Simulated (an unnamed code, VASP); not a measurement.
# Cross-check of CrB between VASP and the unnamed code, part 2 of 2

Wanted: the spread between two codes on one cell, functional and k mesh.

VASP 6.6.1 and the unnamed code.

So far: The starting structure; VASP: single point, PBEsol.

### 3. The unnamed code: single point, PBEsol

Level of this step: the unnamed code beside VASP: Kohn-Sham DFT, plane waves, PBEsol (unnamed code).

The unnamed code runs on its default PAW (the set named soft_2) files.

The same cell, functional, mesh and smearing now go to the unnamed code, which takes its cutoff from its data sets.

Contents of input.yaml:

```yaml
crystal:
  lattice:
    - [1.4845, -3.929, 0.0]
    - [1.4845, 3.929, 0.0]
    - [0.0, 0.0, 2.932]
  atoms:
    - { symbol: Cr, position: [0.844423, 0.126605, 0.243048], spin: 3.0 }
    - { symbol: Cr, position: [0.158171, 0.852532, 0.750247], spin: 3.0 }
    - { symbol: B, position: [0.556936, 0.432755, 0.25014] }
    - { symbol: B, position: [0.441065, 0.581221, 0.762167] }
hamiltonian:
  xc: pbesol
  pseudopotentials: { kind: paw }
magnetization:
  spin_polarized: true
kpoints:
  mp_grid: { grid: [8, 8, 8] }
scf:
  occupations: { method: fermi_dirac, width: 0.05 }
  n_extra_bands: 10
output:
  forces: true
  stress: true
  eigenvalues: true
```

Started as:

```console
dft run input.yaml --threads 2 --pin off --max-ram 4608MiB --backend cpu --events-out ev --progress --plain --runs-dir out
```

Numbers of over 12 decimals in the logs are rounded to 6 here.

The log of the run:

```text
scf.n_extra_bands = 10 over 17 filled bands (N_el = 34.0): the run solves 27 bands
Engine: dft, aarch64-unknown-linux-gnu
Pseudopotentials: kind: paw
Pseudopotential: Cr, paw, valence charge 14, recommended cutoff 420 eV (normal), Cr.paw
Pseudopotential: B, paw, valence charge 3, recommended cutoff 420 eV (normal), B.paw
Functional definition: PBEsol
  exchange = pbesol_x
  correlation = pbesol_c
Crystal: 4 atoms, lattice volume = 34.202 Å³
Basis set: ecut = 420 eV, 637 PW (Γ), exchange–correlation on 60×60×40 points (8 copies of the dense FFT grid, shifted against one another)
Bands: 27, of which v1, the nominal top of the filled ones, is band 17 counted from 1 (16 counted from 0)
Symmetry: 1 space group operations
Space group: P1 (ITA 1), of the structure as read, at distance tolerance 3.2e-5 Å
Magnetic group: BNS 1.1 (UNI 1), of the structure as read, at distance tolerance 3.2e-5 Å
k-points: 260 of 512 (time reversal used)
Non-local potential: Cr, projectors of the file, l = 0: 3, l = 1: 2, l = 2: 3, l = 3: 1
Non-local potential: B, projectors of the file, l = 0: 2, l = 1: 2, l = 2: 1
PAW form: soft (Blöchl's): semilocal exchange-correlation on the pseudo side does not see the compensation charge
PAW frozen core: Cr, regenerated for the run's functional, and the local potential with it (the file was generated under x = pbe(κ = 0.804, μ = 0.219515), c = pbe(β = 0.066725))
PAW frozen core: B, regenerated for the run's functional, and the local potential with it (the file was generated under x = pbe(κ = 0.804, μ = 0.219515), c = pbe(β = 0.066725))
PAW one-centre angular grid: Cr, 590 points (default); XC on 64 Gauss nodes
PAW one-centre angular grid: B, 110 points (default); XC on 64 Gauss nodes
Initial density: superposition of atomic densities (chi_scale 0.1, normalization cell)
Starting moments: Σ|m| = 6 μB on 2 of 4 sites
Initial wavefunctions: pseudopotential atomic-orbital guess
Functional: x = pbesol(κ = 0.804, μ = 0.123457), c = pbesol(β = 0.046)
SCF iter   1: F=—  HF=-7017.196627 eV  |F-HF|=—  |Δ(HF+E_count)|=         —  Δρ=3.13e-1 (↑3.13e-1 ↓9.02e-2)  dr2=3.27e1  dr2_m=1.01e1  M=0.512 μB ∫|m|=0.592 μB  β_m=0.30  ethr=3.10e-3  ⟨swp⟩=4.7  Hψ=50448  notcnv=0  defer=18
Mixer restart at iter 1: flushing history
preconditioner: auto → Kerker (q_TF=auto, 2.726 Å⁻¹)  [metal: Δε(μ)=0.004 eV  Ē_g=10.227 eV  σ=0.050 eV  W_gap=0.02  n_scr=12 (ndim 8)  ℏωp=26.9 eV  f_vac=0.000  D(μ)=1.83/eV (n_scr^D=12)]
spin=Collinear: Kerker preconditioning applied to the charge; magnetization (m = ρ↑ − ρ↓) channel mixes plain (no charge-response kernel on spin).
SCF iter   2: F=—  HF=-7009.127165 eV  |F-HF|=—  |Δ(HF+E_count)|=    8.07e0  Δρ=1.85e-1 (↑1.85e-1 ↓7.82e-2)  dr2=9.17e0  dr2_m=4.73e0  M=0.566 μB ∫|m|=0.644 μB  β_m=0.50  ethr=3.10e-3  ⟨swp⟩=3.0  Hψ=34129  notcnv=0  defer=1287
SCF iter   3: F=—  HF=-7005.544494 eV  |F-HF|=—  |Δ(HF+E_count)|=    3.58e0  Δρ=4.69e-2 (↑3.42e-2 ↓4.69e-2)  dr2=1.38e-1  dr2_m=4.46e-1  M=0.379 μB ∫|m|=0.438 μB  β_m=0.71  ethr=3.10e-3  ⟨swp⟩=3.2  Hψ=30483  notcnv=0  defer=1259
SCF iter   4: F=—  HF=-7005.857012 eV  |F-HF|=—  |Δ(HF+E_count)|=   3.13e-1  Δρ=1.07e-2 (↑4.59e-3 ↓1.07e-2)  dr2=3.61e-2  dr2_m=1.52e-2  M=0.080 μB ∫|m|=0.108 μB  β_m=0.86  ethr=4.05e-4  ⟨swp⟩=2.8  Hψ=30999  notcnv=0  defer=1206
SCF iter   5: F=—  HF=-7005.846683 eV  |F-HF|=—  |Δ(HF+E_count)|=   1.03e-2  Δρ=1.73e-3 (↑1.48e-3 ↓1.73e-3)  dr2=3.47e-3  dr2_m=3.58e-5  M=0.007 μB ∫|m|=0.012 μB  β_m=0.87  ethr=1.06e-4  ⟨swp⟩=2.0  Hψ=22645  notcnv=0  defer=1206
SCF iter   6: F=—  HF=-7005.847550 eV  |F-HF|=—  |Δ(HF+E_count)|=   8.67e-4  Δρ=2.32e-3 (↑2.32e-3 ↓2.14e-3)  dr2=5.66e-3  dr2_m=1.62e-5  M=0.003 μB ∫|m|=0.006 μB  β_m=0.89  ethr=1.02e-5  ⟨swp⟩=2.0  Hψ=26871  notcnv=0  defer=1206
SCF iter   7: F=—  HF=-7005.848019 eV  |F-HF|=—  |Δ(HF+E_count)|=   4.69e-4  Δρ=1.61e-3 (↑1.61e-3 ↓1.02e-3)  dr2=2.05e-3  dr2_m=3.22e-5  M=0.004 μB ∫|m|=0.006 μB  β_m=0.75  ethr=1.02e-5  ⟨swp⟩=2.4  Hψ=22222  notcnv=0  defer=1206
SCF iter   8: F=—  HF=-7005.847853 eV  |F-HF|=—  |Δ(HF+E_count)|=   1.66e-4  Δρ=5.74e-4 (↑5.74e-4 ↓2.05e-4)  dr2=5.28e-5  dr2_m=4.42e-5  M=0.004 μB ∫|m|=0.006 μB  β_m=0.88  ethr=6.04e-6  ⟨swp⟩=2.5  Hψ=19519  notcnv=0  defer=1207
SCF iter   9: F=—  HF=-7005.847853 eV  |F-HF|=—  |Δ(HF+E_count)|=   3.76e-7  Δρ=6.60e-5 (↑6.60e-5 ↓5.37e-5)  dr2=4.21e-6  dr2_m=1.89e-7  M=-0.000 μB ∫|m|=0.001 μB  β_m=0.94  ethr=1.55e-7  ⟨swp⟩=1.9  Hψ=18864  notcnv=0  defer=1208
SCF iter  10: F=—  HF=-7005.847853 eV  |F-HF|=—  |Δ(HF+E_count)|=   4.10e-7  Δρ=2.20e-5 (↑9.75e-6 ↓2.20e-5)  dr2=4.04e-7  dr2_m=1.25e-8  M=-0.000 μB ∫|m|=0.000 μB  β_m=0.97  ethr=1.24e-8  ⟨swp⟩=2.7  Hψ=21037  notcnv=0  defer=1208
SCF iter  11: F=—  HF=-7005.847853 eV  |F-HF|=—  |Δ(HF+E_count)|=   3.04e-8  Δρ=1.14e-5 (↑3.88e-6 ↓1.14e-5)  dr2=9.90e-8  dr2_m=5.30e-9  M=0.000 μB ∫|m|=0.000 μB  β_m=0.98  ethr=1.19e-9  ⟨swp⟩=1.1  Hψ=14310  notcnv=0  defer=1208
SCF iter  12: F=—  HF=-7005.847853 eV  |F-HF|=—  |Δ(HF+E_count)|=   1.66e-8  Δρ=5.09e-6 (↑5.09e-6 ↓4.89e-6)  dr2=3.83e-8  dr2_m=9.92e-12  M=-0.000 μB ∫|m|=0.000 μB  β_m=0.99  ethr=2.91e-10  ⟨swp⟩=2.6  Hψ=21596  notcnv=0  defer=1208
SCF iter  13: F=—  HF=-7005.847853 eV  |F-HF|=—  |Δ(HF+E_count)|=   3.78e-9  Δρ=2.93e-6 (↑2.93e-6 ↓2.19e-6)  dr2=1.06e-8  dr2_m=4.54e-11  M=-0.000 μB ∫|m|=0.000 μB  β_m=1.00  ethr=1.13e-10  ⟨swp⟩=1.0  Hψ=14050  notcnv=0  defer=1208
SCF iter  14: F=—  HF=-7005.847853 eV  |F-HF|=—  |Δ(HF+E_count)|=  2.03e-10  Δρ=5.41e-7 (↑5.41e-7 ↓3.60e-7)  dr2=1.81e-10  dr2_m=2.71e-11  M=-0.000 μB ∫|m|=0.000 μB  β_m=1.00  ethr=3.11e-11  ⟨swp⟩=2.0  Hψ=17118  notcnv=0  defer=1208
SCF iter  15: F=-7005.847853 eV  HF=-7005.847853 eV  |F-HF|=2.91e-11  |Δ(HF+E_count)|=  2.73e-12  Δρ=1.58e-7 (↑1.26e-7 ↓1.58e-7)  dr2=3.57e-11  dr2_m=1.01e-13  M=-0.000 μB ∫|m|=0.000 μB  ethr=1.00e-12  ⟨swp⟩=6.2  Hψ=49092  notcnv=0
SCF 1 converged in 15 iterations: F = -7005.847853 eV  dr2 = 3.57e-11
  greatest PAW one-centre occupation: 1.000 electrons in one spin orbital (limit 2), on the Cr atom at site 0 (counted from 0), in its partial waves of l = 0
WARN: the starting moments were not kept: the SCF closed with an absolute magnetisation of 9.4e-7 μB, where they sum to 6 μB in size (2 sites). That is at most 0.1 of that sum. Measured as dr2_m measures the in/out step, that magnetisation stands 4.4e-13 eV from none, at or under the dr2_threshold of 1.0e-7 eV: it is no larger than a step whose dr2_m would equal this threshold. The system may hold no moment; this SCF [...]
SCF converged after 15 iterations
Magnetization: -0.0000 μB (17.0000 up, 17.0000 down)
Absolute magnetization: 0.0000 μB (∫|ρ↑−ρ↓|, with the PAW one-centre terms)
Spin contamination: 0.0000 ħ² per cell (⟨S²⟩ above its minimum at these occupations)
Per-site moments (μB) at R_I (Å): [(-4.858814817949976e-7, 0.853679), (2.7012768596277123e-7, 0.898351), (2.9285113273753106e-9, 0.729554), (2.2760144340668932e-8, 0.729554)]
Free energy (F): -7005.847853 eV
Harris-Foulkes:  -7005.847853 eV  (|F-HF|=2.91e-11)
Internal energy: -7005.824396 eV  (E = F + TS)
E sigma→0 (E₀):  -7005.836124 eV
Entropy (-TS):   -0.023457 eV (-5.864 meV/atom)
Fermi energy:    17.634350 eV
--- Per-component energies (eV) ---
  E_band       = -284.082276
  E_kinetic    = 787.369604
  E_local      = -2680.585529  (includes V_loc(G=0)·N_el)
  E_nonlocal   = 181.214684
  E_hartree    = 1172.649690
  E_xc         = -344.584792
  E_vxc        = -435.849123  (∫ρ·V_xc dr)
  E_paw        = -2484.309294  (= ΣΔE_a)
  E_vpaw       = -481.531977  (= ΣTr[D̂ρ^β])
  E_aug_tail   = 0.000740  (compensation charges beyond the density's cutoff)
  E_ewald      = -3637.928919
  E_core_change = 0.349421  (= ΣΔE_core)
  E_smearing   = -0.023457  (= −TS)
  E_closure    = -0.000000  (closes the sum)
  Σ components = -7005.847853   (vs F -7005.847853, Δ=0.00e0)
--- Forces (eV/Å), atoms counted from 1 ---
  atom   1  Cr     0.81558078     0.33924345     0.55047473
  atom   2  Cr    -0.20372699     1.26635403     0.02150221
  atom   3  B      0.04681132    -0.58142176     0.18872277
  atom   4  B     -0.65866553    -1.02417593    -0.76070000
  max |Σ_I F_I| component: 4.16e-7 eV/Å
--- Stress (GPa, compression-positive) ---
      -15.989064       1.205439       0.684994
        1.205439     -11.250347       0.042568
        0.684994       0.042568     -12.968609
  P = ⅓ Tr σ = -13.4027 GPa (-134.027 kbar)
--- Band table (eV; the first three rows and the last of 520) ---
  k-point 0 ↑: bands = [... 13 lower, 14.6522, 15.8711, 16.8451, 17.1346, 17.6062, 18.0163, 18.2482, 18.7469, ... 6 higher]
  k-point 1 ↑: bands = [... 13 lower, 15.0370, 15.6618, 16.4408, 17.2773, 17.7303, 18.0497, 18.2447, 18.8595, ... 6 higher]
  k-point 2 ↑: bands = [... 13 lower, 15.0716, 15.2402, 15.6234, 17.6321, 18.0972, 18.2015, 18.2944, 19.1441, ... 6 higher]
  k-point 259 ↓: bands = [... 13 lower, 15.2912, 15.6670, 15.7774, 16.8020, 17.1473, 17.9232, 18.0327, 18.9123, ... 6 higher]
```

Run time: 48 s. Hardware: 2 threads of Arm Neoverse V2, shared host; peak memory 0.71 GiB; 92 s of CPU time.

Reading the cycles: dr2 is the Hartree energy of the density residual (eV), the measure of convergence; HF is the Harris–Foulkes estimate of the energy, which meets the free energy F at convergence.

The run ends at a pressure of -13.40 GPa, with forces up to 1.4 eV/Å.

### 4. Comparison

Known differences besides the PAW data sets themselves: the data sets hold 34 valence electrons in the unnamed code (default PAW (the set named soft_2) files) and 18 in VASP; the unnamed code makes its cores anew for this functional, VASP keeps those of its PBE data sets. Total energies have different zeros and are not compared.

Both answers:

```csv
quantity,unnamed code,VASP,difference
pressure (GPa),-13.40,-12.94,-0.47
```

Forces (eV/Å; atoms numbered as in POSCAR):

```csv
atom,"unnamed code x, y, z","VASP x, y, z"
Cr1,"0.816, 0.339, 0.550","0.836, 0.432, 0.563"
Cr2,"-0.204, 1.266, 0.022","-0.202, 1.206, 0.021"
B3,"0.047, -0.581, 0.189","0.045, -0.604, 0.196"
B4,"-0.659, -1.024, -0.761","-0.678, -1.034, -0.780"
```

The forces differ by 34 meV/Å r.m.s., which is 5.2 % of the r.m.s. force of 0.66 eV/Å (both taken over all components). The unnamed code's pressure holds a Pulay correction of 0.18 GPa; VASP's holds none.

### 5. Further runs

The difference is large enough to ask for its cause, so further runs change the set-up of one program at a time, as the table lists.

```csv
run,r.m.s. force difference (% of the r.m.s. force)
as above,5.2
"cores kept as stored, as VASP does, whose cores stay as stored",5.0
The unnamed code's larger PAW set (cutoff 1070 eV),5.0
```

Wall times of the further runs, in the table's order: the unnamed code 55 s and the unnamed code 2.2 min, on 2 threads of Arm Neoverse V2, shared host.

### 6. Results

```
r.m.s. force difference (single point, PBEsol) : 5.2 % of the r.m.s. force
```

The r.m.s. force difference is 5.2 % of the r.m.s. force (single point, PBEsol), beyond the 3 % picked in this series as the mark of a large difference. For single point, PBEsol: no further run halves the r.m.s. force difference; only the unnamed code's side was varied. 2 further runs on this material are not shown. How closely two codes agree says nothing of how well the functional describes the real material.

[Lines on the potential files, build, host, timing and source positions are cut from VASP's logs without a mark.]

[Logs are printed without paths, hosts, clocks, repeated set-up lines and the standing remarks that a program may print on its own settings, such as how far it seeks lower states.]

[Hosts, paths, dates, database ids (printed as entryN), source tags and the programs' standing remarks are cut or masked in the printed files.]
